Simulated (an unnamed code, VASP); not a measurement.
## HfO2 in two plane-wave programs

One calculation is typed for both programs; each brings its own data sets. How far apart do they land? Of the first pair: The structure shown is the start of the unnamed-code relaxation below; VASP solves that cell, so the two are compared at the walk's first step.

Main program and level: unnamed code; plane waves, with VASP 6.6.1 beside it; LDA.

**1. The structure**

The structure is tetragonal, space group P4_2/nmc (No. 137). The conventional cell has a = 3.596 Å, b = 3.596 Å, c = 5.236 Å, α = 90.00°, β = 90.00°, γ = 90.00°. O has 4 Hf at 2.07 to 2.40 Å nearest. Hf has 8 O at 2.07 to 2.40 Å nearest. Farther neighbours and most contacts between anions are not listed.

**2. The unnamed code: relaxation, LDA**

The unnamed code runs on its PAW soft_1 files.

The two programs are compared at the cell with which this relaxation starts, whose forces are those of its first step.

The input, input.yaml:

```yaml
crystal:
  lattice:
    - [3.5955744738, 0.0, 0.0]
    - [0.0, 3.5955744738, 0.0]
    - [0.0, 0.0, 5.2361521873]
  atoms:
    - { symbol: O, position: [0.0, 0.5, 0.6950411837] }
    - { symbol: O, position: [0.5, 0.0, 0.8049588163] }
    - { symbol: O, position: [0.5, 0.0, 0.3049588163] }
    - { symbol: O, position: [0.0, 0.5, 0.1950411837] }
    - { symbol: Hf, position: [0.5, 0.5, 0.5] }
    - { symbol: Hf, position: [0.0, 0.0, 0.0] }
kpoints:
  mp_grid: { grid: [8, 8, 6] }
hamiltonian:
  xc: lda
  pseudopotentials: { kind: paw, paw: { folder: soft_1 }, xc_functional: pbe }
scf:
  occupations: { method: fixed }
output:
  forces: true
  stress: true
  eigenvalues: true
relax:
  adjacent_minimum: "off"
  f_tol: 0.001
  max_steps: 60
  cell: { stress_tol: 0.01, fix: [volume] }
```

Run with:

```
$ dft run input.yaml --threads 8 --pin off --max-ram 16384MiB --backend cpu --events-out ev --progress --plain --runs-dir out
```

Numbers of over 12 decimals in the logs are rounded to 6 here.

Log:

```text
Engine: dft, aarch64-unknown-linux-gnu
Pseudopotentials: kind: paw
Pseudopotential: O, paw, valence charge 6, recommended cutoff 420 eV (normal), soft_1/O.paw
Pseudopotential: Hf, paw, valence charge 26, recommended cutoff 420 eV (normal), soft_1/Hf.paw
Functional definition: SPW92
  exchange = slater_x
  correlation = pw_c
Crystal: 6 atoms, lattice volume = 67.694 Å³
Basis set: ecut = 420 eV, 1297 PW (Γ)
Bands: 46, of which v1, the nominal top of the filled ones, is band 38 counted from 1 (37 counted from 0)
Symmetry: 16 space group operations
Space group: P42/nmc (ITA 137), of the structure as read, at distance tolerance 4.1e-5 Å
k-points: 60 of 384
Non-local potential: O, projectors of the file, l = 0: 2, l = 1: 2, l = 2: 1
Non-local potential: Hf, projectors of the file, l = 0: 3, l = 1: 2, l = 2: 2, l = 3: 3
PAW form: soft (Blöchl's): semilocal exchange-correlation on the pseudo side does not see the compensation charge
PAW frozen core: O, regenerated for the run's functional, and the local potential with it (the file was generated under x = pbe(κ = 0.804, μ = 0.219515), c = pbe(β = 0.066725))
PAW frozen core: Hf, regenerated for the run's functional, and the local potential with it (the file was generated under x = pbe(κ = 0.804, μ = 0.219515), c = pbe(β = 0.066725))
PAW one-centre angular grid: O, 110 points (default); XC on 64 Gauss nodes
PAW one-centre angular grid: Hf, 590 points (default); XC on 64 Gauss nodes
Initial density: superposition of atomic densities (chi_scale 0.1, normalization cell, long waves kept (reshape's long-wave potential 0.00 eV rms))
Initial wavefunctions: pseudopotential atomic-orbital guess
Functional: x = slater, c = lda
SCF iter   1: F=—  HF=-33188.777427 eV  |F-HF|=—  |Δ(HF+E_count)|=         —  Δρ=9.30e-2  dr2=4.55e0  ethr=3.10e-3  ⟨swp⟩=4.0  Hψ=7645  notcnv=0  defer=234
preconditioner: auto → Resta (q_TF=auto, 2.781 Å⁻¹)  ε∞=5.0  [insulator: Δε(μ)=3.433 eV  Ē_g=19.139 eV  n_scr=28 (ndim 8)  ℏωp=38.3 eV  f_vac=0.002  ε∞_Penn≈5.0]
SCF iter   2: F=—  HF=-33187.629809 eV  |F-HF|=—  |Δ(HF+E_count)|=    1.15e0  Δρ=4.10e-2  dr2=9.83e-1  ethr=3.10e-3  ⟨swp⟩=2.1  Hψ=5651  notcnv=0  defer=288
SCF iter   3: F=—  HF=-33187.311108 eV  |F-HF|=—  |Δ(HF+E_count)|=   3.19e-1  Δρ=2.19e-2  dr2=3.01e-1  ethr=1.29e-3  ⟨swp⟩=2.0  Hψ=4303  notcnv=0  defer=355
SCF iter   4: F=—  HF=-33187.226395 eV  |F-HF|=—  |Δ(HF+E_count)|=   8.47e-2  Δρ=7.45e-3  dr2=2.44e-2  ethr=3.96e-4  ⟨swp⟩=2.1  Hψ=4983  notcnv=0  defer=335
SCF iter   5: F=—  HF=-33187.235005 eV  |F-HF|=—  |Δ(HF+E_count)|=   8.61e-3  Δρ=3.63e-3  dr2=9.01e-3  ethr=3.21e-5  ⟨swp⟩=2.0  Hψ=4464  notcnv=0  defer=357
SCF iter   6: F=—  HF=-33187.229325 eV  |F-HF|=—  |Δ(HF+E_count)|=   5.68e-3  Δρ=7.45e-4  dr2=3.62e-4  ethr=1.19e-5  ⟨swp⟩=2.0  Hψ=4947  notcnv=0  defer=359
SCF iter   7: F=—  HF=-33187.229761 eV  |F-HF|=—  |Δ(HF+E_count)|=   4.36e-4  Δρ=4.46e-4  dr2=1.07e-4  ethr=4.76e-7  ⟨swp⟩=2.0  Hψ=4846  notcnv=0  defer=244
SCF iter   8: F=—  HF=-33187.229756 eV  |F-HF|=—  |Δ(HF+E_count)|=   4.71e-6  Δρ=5.02e-5  dr2=1.25e-6  ethr=1.41e-7  ⟨swp⟩=2.0  Hψ=4316  notcnv=0  defer=215
SCF iter   9: F=—  HF=-33187.229756 eV  |F-HF|=—  |Δ(HF+E_count)|=   8.25e-7  Δρ=7.73e-6  dr2=2.56e-8  ethr=1.32e-10  ⟨swp⟩=11.6  Hψ=16833  notcnv=0
SCF iter  10: F=-33187.229756 eV  HF=-33187.229756 eV  |F-HF|=1.31e-10  |Δ(HF+E_count)|=   5.99e-9  Δρ=1.39e-6  dr2=6.89e-10  ethr=3.37e-11  ⟨swp⟩=3.1  Hψ=11411  notcnv=0
SCF 1 converged in 10 iterations: F = -33187.229756 eV  dr2 = 6.89e-10
  greatest PAW one-centre occupation: 0.999 electrons in one spin orbital (limit 2), on the Hf atom at site 5 (counted from 0), in its partial waves of l = 3
relax step   1: F+E_penalty+E_count = -33187.22975561 eV  Δ(F+E_penalty+E_count) = +0.000e0 eV  max|allowed force component| = 1.038e-1 eV/Å  Δτ_max = 0.0000 Å  P = -11.971 GPa  Ω = 67.694 Å³  fix = [volume]  reactions: volume -11.971 GPa  (10 SCF iters, dr2 threshold 1.00e-7 eV, accepted)
[...]
relax step   6: F+E_penalty+E_count = -33187.23498082 eV  Δ(F+E_penalty+E_count) = +2.028e-5 eV  max|allowed force component| = 4.948e-4 eV/Å  Δτ_max = 0.0000 Å  P = -10.656 GPa  Ω = 67.694 Å³  fix = [volume]  reactions: volume -10.656 GPa  stress off target by 2.07e-2 GPa on what of the cell is left free  SCF on the basis re-selected at this cell (its energy is not comparable with the rows above)  (7 SCF iters)
[...]
relax step   7: F+E_penalty+E_count = -33187.23498176 eV  Δ(F+E_penalty+E_count) = -9.388e-7 eV  max|allowed force component| = 5.389e-5 eV/Å  Δτ_max = 0.0000 Å  P = -10.656 GPa  Ω = 67.694 Å³  energy of the carried Pulay correction = +5.157e-7 eV  fix = [volume]  reactions: volume -10.656 GPa  (3 SCF iters, dr2 threshold 1.07e-9 eV, accepted)
[...]
relax step   8: F+E_penalty+E_count = -33187.23498991 eV  Δ(F+E_penalty+E_count) = -8.157e-6 eV  max|allowed force component| = 6.106e-5 eV/Å  Δτ_max = 0.0000 Å  P = -10.656 GPa  Ω = 67.694 Å³  fix = [volume]  reactions: volume -10.656 GPa  stress off target by 7.64e-4 GPa on what of the cell is left free  SCF on the basis re-selected at this cell (its energy is not comparable with the rows above)  (5 SCF iters)
basis re-selected at this cell: Δ(F+E_penalty+E_count) = -8.157e-6 eV, ΔP = +0.000 GPa vs the last step (what re-selecting the basis moved, of the pressure what is left beyond the Pulay correction that the steps carried, after the strain that the cell walked since its last selection, with what the two solves' SCF thresholds leave and, on support functions, any second-order correction that the steps lacked; it is no m [...]
SCF converged after 5 iterations
Free energy (F): -33187.234990 eV
Harris-Foulkes:  -33187.234990 eV  (|F-HF|=0.00e0)
Internal energy: -33187.234990 eV  (E = F + TS)
E sigma→0 (E₀):  -33187.234990 eV
Fermi energy:    12.930112 eV
--- Per-component energies (eV) ---
  E_band       = -72.568157
  E_kinetic    = 1479.822632
  E_local      = -14310.582459  (includes V_loc(G=0)·N_el)
  E_nonlocal   = 372.517267
  E_hartree    = 6786.722045
  E_xc         = -809.077812
  E_vxc        = -870.477854  (∫ρ·V_xc dr)
  E_paw        = -15520.095689  (= ΣΔE_a)
  E_vpaw       = -317.295171  (= ΣTr[D̂ρ^β])
  E_aug_tail   = 0.003327  (compensation charges beyond the density's cutoff)
  E_ewald      = -11191.846162
  E_core_change = 5.301862  (= ΣΔE_core)
  E_smearing   = -0.000000  (= −TS)
  E_closure    = -0.000000  (closes the sum)
  Σ components = -33187.234990   (vs F -33187.234990, Δ=0.00e0)
--- Forces (eV/Å), atoms counted from 1 ---
  atom   1  O      0.00000000     0.00000000    -0.00006106
  atom   2  O      0.00000000     0.00000000     0.00006106
  atom   3  O      0.00000000     0.00000000     0.00006106
  atom   4  O      0.00000000     0.00000000    -0.00006106
  atom   5  Hf     0.00000000     0.00000000    -0.00000000
  atom   6  Hf     0.00000000     0.00000000     0.00000000
  max |Σ_I F_I| component: 5.20e-17 eV/Å
--- Stress (GPa, compression-positive) ---
      -10.656402       0.000000       0.000000
        0.000000     -10.656402       0.000000
        0.000000       0.000000     -10.655255
  P = ⅓ Tr σ = -10.6560 GPa (-106.560 kbar)
--- Band table (eV; the first three rows and the last of 60) ---
  k-point 0: bands = [... 34 lower, 12.0364, 12.7875, 12.8643, 12.8643, 17.4758, 17.5137, 18.7273, 18.8607, ... 4 higher]
  k-point 1: bands = [... 34 lower, 11.7743, 12.3650, 12.8805, 12.8805, 17.5898, 17.6260, 18.7519, 18.7802, ... 4 higher]
  k-point 2: bands = [... 34 lower, 12.0847, 12.0847, 12.9135, 12.9135, 17.8059, 18.0206, 18.4718, 18.7587, ... 4 higher]
  k-point 59: bands = [... 34 lower, 11.4019, 11.4019, 12.8323, 12.8323, 18.6683, 18.6683, 19.1722, 19.1722, ... 4 higher]
--- Relaxed structure (6 steps of the walk, 6 accepted, 2 SCFs on fresh bases) ---
  F+E_penalty+E_count = -33187.23498991 eV   max|allowed force component| = 6.106e-5 eV/Å   (the final SCF, on the basis selected at the relaxed cell)
  cell:  # Å, volume = 67.6938 Å³
    - [3.588987, 0, 0.0]
    - [0, 3.588987, 0.0]
    - [0.0, 0.0, 5.255392]
  atoms:
    - { symbol: O, position: [0, 0.500000, 0.690806] }
    - { symbol: O, position: [0.500000, 0, 0.809194] }
    - { symbol: O, position: [0.500000, 0, 0.309194] }
    - { symbol: O, position: [0, 0.500000, 0.190806] }
    - { symbol: Hf, position: [0.500000, 0.500000, 0.500000] }
    - { symbol: Hf, position: [0, 0, 0] }
```

The job ended after 13 s (8 threads of Arm Neoverse V2, shared host; peak memory 0.54 GiB).

**3. VASP: single point, LDA, start cell, pair 1**

The same cell, functional (in two slightly different forms) and mesh now go to VASP, with its own data sets.

Lines of VASP's logs that name or quote its potential files are left out.

The input, INCAR:

```
SYSTEM = HfO2
PREC = Accurate
ENCUT = 520
EDIFF = 1E-06
NELM = 120
ISMEAR = 0
SIGMA = 0.01
LREAL = .FALSE.
ALGO = Normal
GGA = CA
NBANDS = 28
LASPH = .TRUE.
LORBIT = 11
LWAVE = .FALSE.
LCHARG = .FALSE.
ISIF = 2
GGA_COMPAT = .FALSE.
EFERMI = MIDGAP
KPAR = 2
```

The input, POSCAR:

```
HfO2
1.0
    3.5955740000      0.0000000000      0.0000000000
    0.0000000000      3.5955740000      0.0000000000
    0.0000000000      0.0000000000      5.2361520000
O Hf
4 2
Direct
    0.0000000000      0.5000000000      0.6950411294
    0.5000000000      0.0000000000      0.8049588706
    0.5000000000      0.0000000000      0.3049588706
    0.0000000000      0.5000000000      0.1950411294
    0.5000000000      0.5000000000      0.5000000000
    0.0000000000      0.0000000000      0.0000000000
```

The input, KPOINTS:

```
Automatic mesh
0
Gamma
8 8 6
0 0 0
```

The projector-augmented-wave data sets are O and Hf_pv (LDA family, release 64).

Run with:

```
$ mpirun -np 2 vasp_std
```

Log:

```text
[banner, memory and clock lines left out]
running    2 mpi-ranks, on    1 nodes
 distrk:  each k-point on    1 cores,    2 groups
 distr:  one band on    1 cores,    1 groups

 POSCAR found type information on POSCAR O Hf
 POSCAR found :  2 types and       6 ions
 LDA part: xc-table for (Slater(with rela. corr.)+CA(PZ))
 , standard interpolation
 POSCAR, INCAR and KPOINTS ok, starting setup
 FFT: planning ... GRIDC
 FFT: planning ... GRID_SOFT
 FFT: planning ... GRID
 WAVECAR not read
 entering main loop
       N       E                     dE             d eps       ncg     rms          rms(c)
DAV:   1     0.243913623982E+03    0.24391E+03   -0.25283E+04  3360   0.156E+03
DAV:   2    -0.637919458861E+02   -0.30771E+03   -0.29908E+03  4260   0.376E+02
DAV:   3    -0.768406148452E+02   -0.13049E+02   -0.13006E+02  3980   0.722E+01
DAV:   4    -0.769790238605E+02   -0.13841E+00   -0.13831E+00  4536   0.816E+00
DAV:   5    -0.769801191571E+02   -0.10953E-02   -0.10951E-02  4228   0.681E-01    0.725E+01
DAV:   6    -0.664823119750E+02    0.10498E+02   -0.59842E+01  3844   0.411E+01    0.616E+01
DAV:   7    -0.661471537957E+02    0.33516E+00   -0.27657E+00  3992   0.113E+01    0.368E+01
DAV:   8    -0.660721374374E+02    0.75016E-01   -0.29423E-01  4108   0.411E+00    0.701E+00
DAV:   9    -0.660530590503E+02    0.19078E-01   -0.73671E-02  3764   0.187E+00    0.263E+00
DAV:  10    -0.660517843646E+02    0.12747E-02   -0.58265E-03  4264   0.482E-01    0.157E-01
DAV:  11    -0.660518126274E+02   -0.28263E-04   -0.32764E-04  4160   0.119E-01    0.243E-02
DAV:  12    -0.660518158150E+02   -0.31876E-05   -0.85809E-06  4136   0.186E-02    0.443E-02
DAV:  13    -0.660518156506E+02    0.16441E-06   -0.76127E-07  2376   0.566E-03
   1 F= -.66051816E+02 E0= -.66051816E+02  d E =0.000000E+00
```

From OUTCAR (step 3):

```text
ion  position               nearest neighbor table
   1  0.000  0.500  0.695-   5 2.07   5 2.07   6 2.40   6 2.40
   2  0.500  0.000  0.805-   6 2.07   6 2.07   5 2.40   5 2.40
   3  0.500  0.000  0.305-   5 2.07   5 2.07   6 2.40   6 2.40
   4  0.000  0.500  0.195-   6 2.07   6 2.07   5 2.40   5 2.40
   5  0.500  0.500  0.500-   1 2.07   3 2.07   3 2.07   1 2.07   2 2.40   2 2.40   4 2.40   4 2.40
                             6 3.65   6 3.65   6 3.65   6 3.65   6 3.65   6 3.65   6 3.65   6 3.65
   6  0.000  0.000  0.000-   2 2.07   4 2.07   4 2.07   2 2.07   1 2.40   3 2.40   1 2.40   3 2.40
                             5 3.65   5 3.65   5 3.65   5 3.65   5 3.65   5 3.65   5 3.65   5 3.65

  LATTYP: Found a simple tetragonal cell.
 ALAT       =     3.5955740000
 C/A-ratio  =     1.4562770784

 Subroutine GETGRP returns: Found 16 space group operations
 (whereof  8 operations were pure point group operations)

The static configuration has the point symmetry D_2d.
 The point group associated with its full space group is D_4h.

 Found     60 irreducible k-points:

   k-points           NKPTS =     60   k-points in BZ     NKDIM =     60   number of bands    NBANDS=     28

   dimension x,y,z NGX =    28 NGY =   28 NGZ =   40
   dimension x,y,z NGXF=    56 NGYF=   56 NGZF=   80

   ENCUT  =  520.0 eV  38.22 Ry    6.18 a.u.   6.69  6.69  9.74*2*pi/ulx,y,z

   NELECT =      44.0000    total number of electrons

 k-points in reciprocal lattice and weights: Automatic mesh
   0.00000000  0.00000000  0.00000000       0.003
   0.12500000  0.00000000  0.00000000       0.010
   0.25000000  0.00000000  0.00000000       0.010
   0.37500000  0.00000000  0.00000000       0.010
   0.50000000  0.00000000  0.00000000       0.005
   0.12500000  0.12500000  0.00000000       0.010
   0.25000000  0.12500000  0.00000000       0.021
   0.37500000  0.12500000  0.00000000       0.021
   0.50000000  0.12500000  0.00000000       0.010
[...]
0.50000000  0.37500000  0.50000000       0.010
   0.50000000  0.50000000  0.50000000       0.003

 average (electrostatic) potential at core
       1 -71.1734       2 -71.1734       3 -71.1734       4 -71.1734       5 -38.0145
       6 -38.0145

 E-fermi :   5.2455

 k-point     1 :       0.0000    0.0000    0.0000
  band No.  band energies     occupation
    ...
     18       1.6896      2.00000
     19       2.2499      2.00000
     20       2.8883      2.00000
     21       2.9408      2.00000
     22       2.9408      2.00000
     23       7.4742      0.00000
     24       7.5020      0.00000
     25       8.7290      0.00000
     26       8.8822      0.00000
     27       9.2267      0.00000
    ...

 k-point     2 :       0.1250    0.0000    0.0000
  band No.  band energies     occupation
    ...
     18       1.5662      2.00000
     19       2.2806      2.00000
     20       2.6420      2.00000
     21       2.8093      2.00000
     22       2.9210      2.00000
     23       7.6613      0.00000
     24       7.7751      0.00000
     25       8.7238      0.00000
     26       8.8796      0.00000
     27       9.5410      0.00000
    ...

 k-point     3 :       0.2500    0.0000    0.0000
  band No.  band energies     occupation
    ...
     18       1.1738      2.00000
     19       1.9959      2.00000
     20       2.2446      2.00000
     21       2.7025      2.00000
     22       2.9661      2.00000
     23       7.9213      0.00000
     24       8.3099      0.00000
     25       8.4337      0.00000
     26       8.8846      0.00000
     27      10.2254      0.00000
    ...

  Total       -6.2112561     -6.2112561     -5.9272070      0.0000000      0.0000000      0.0000000
  in kB     -147.0081150   -147.0081150   -140.2852359      0.0000000      0.0000000      0.0000000
  external PRESSURE =    -144.7671553 kB  Pullay stress =       0.0000000 kB

  energy-cutoff  :      520.00
  volume of cell :       67.69
      direct lattice vectors                 reciprocal lattice vectors
     3.595574000  0.000000000  0.000000000     0.278119711  0.000000000  0.000000000
     0.000000000  3.595574000  0.000000000     0.000000000  0.278119711  0.000000000
     0.000000000  0.000000000  5.236152000     0.000000000  0.000000000  0.190979941

 POSITION                                       TOTAL-FORCE (eV/Angst)
 -----------------------------------------------------------------------------------
      0.00000      1.79779      3.63934        -0.000000      0.000000     -0.131469
      1.79779      0.00000      4.21489        -0.000000      0.000000      0.131469
      1.79779      0.00000      1.59681        -0.000000      0.000000      0.131469
      0.00000      1.79779      1.02126        -0.000000     -0.000000     -0.131469
      1.79779      1.79779      2.61808         0.000000      0.000000      0.000000
      0.00000      0.00000      0.00000        -0.000000      0.000000      0.000000
 -----------------------------------------------------------------------------------
    total drift:                                0.000000      0.000000      0.000000

  FREE ENERGIE OF THE ION-ELECTRON SYSTEM (eV)
  ---------------------------------------------------
  free  energy   TOTEN  =       -66.0518156506 eV

  energy  without entropy=      -66.0518156506  energy(sigma->0) =      -66.05181565

 total charge
# of ion       s       p       d       tot
------------------------------------------
    1        1.550   3.517   0.000   5.067
    2        1.550   3.517   0.000   5.067
    3        1.550   3.517   0.000   5.067
    4        1.550   3.517   0.000   5.067
    5        0.311   6.580   1.463   8.354
    6        0.311   6.580   1.463   8.354
--------------------------------------------------
tot          6.821  27.228   2.926  36.975

[... 3 further parts left out ...]
```

Harder data sets than Hf_pv exist (the GW ones), and pressures, volumes and forces can shift noticeably with them.

**4. Side by side**

Known differences besides the potentials themselves: the two LDA forms differ slightly; fixed occupations in the unnamed code, narrow Gaussian smearing in VASP; the data sets hold 76 valence electrons in the unnamed code (on its PAW soft_1 files) and 44 in VASP; the cutoff is 420 eV in the unnamed code and 520 eV in VASP; VASP's log shows a relativistic correction to its local exchange, the unnamed code's none. Total energies have different zeros and are not compared.

Forces (eV/Å; atoms numbered as in POSCAR):

```csv
atom,"unnamed code x, y, z","VASP x, y, z"
O1,"0.000, 0.000, -0.104","0.000, 0.000, -0.131"
O2,"0.000, 0.000, 0.104","0.000, 0.000, 0.131"
O3,"0.000, 0.000, 0.104","0.000, 0.000, 0.131"
O4,"0.000, 0.000, -0.104","0.000, 0.000, -0.131"
Hf5,"0.000, 0.000, 0.000","0.000, 0.000, 0.000"
Hf6,"0.000, 0.000, 0.000","0.000, 0.000, 0.000"
```

The forces differ by 13 meV/Å r.m.s., which is 21.0 % of the r.m.s. force of 0.062 eV/Å (both taken over all components).

**5. The unnamed code: relaxation, LDA**

This run makes the geometry at which the two programs are then compared.

The structure compared here is the end of the unnamed-code relaxation.

This is the run of step 2 again, met here at its other cell.

(Continued in part 2 of 2.)

[Lines on the potential files, build, host, timing and source positions are cut from VASP's logs without a mark.]

[Logs are printed without paths, hosts, clocks, repeated set-up lines and the standing remarks that a program may print on its own settings, such as how far it seeks lower states.]

[Hosts, paths, dates, database ids (printed as entryN), source tags and the programs' standing remarks are cut or masked in the printed files.]

[VASP runs that did not converge can be left out without a line of their own.]
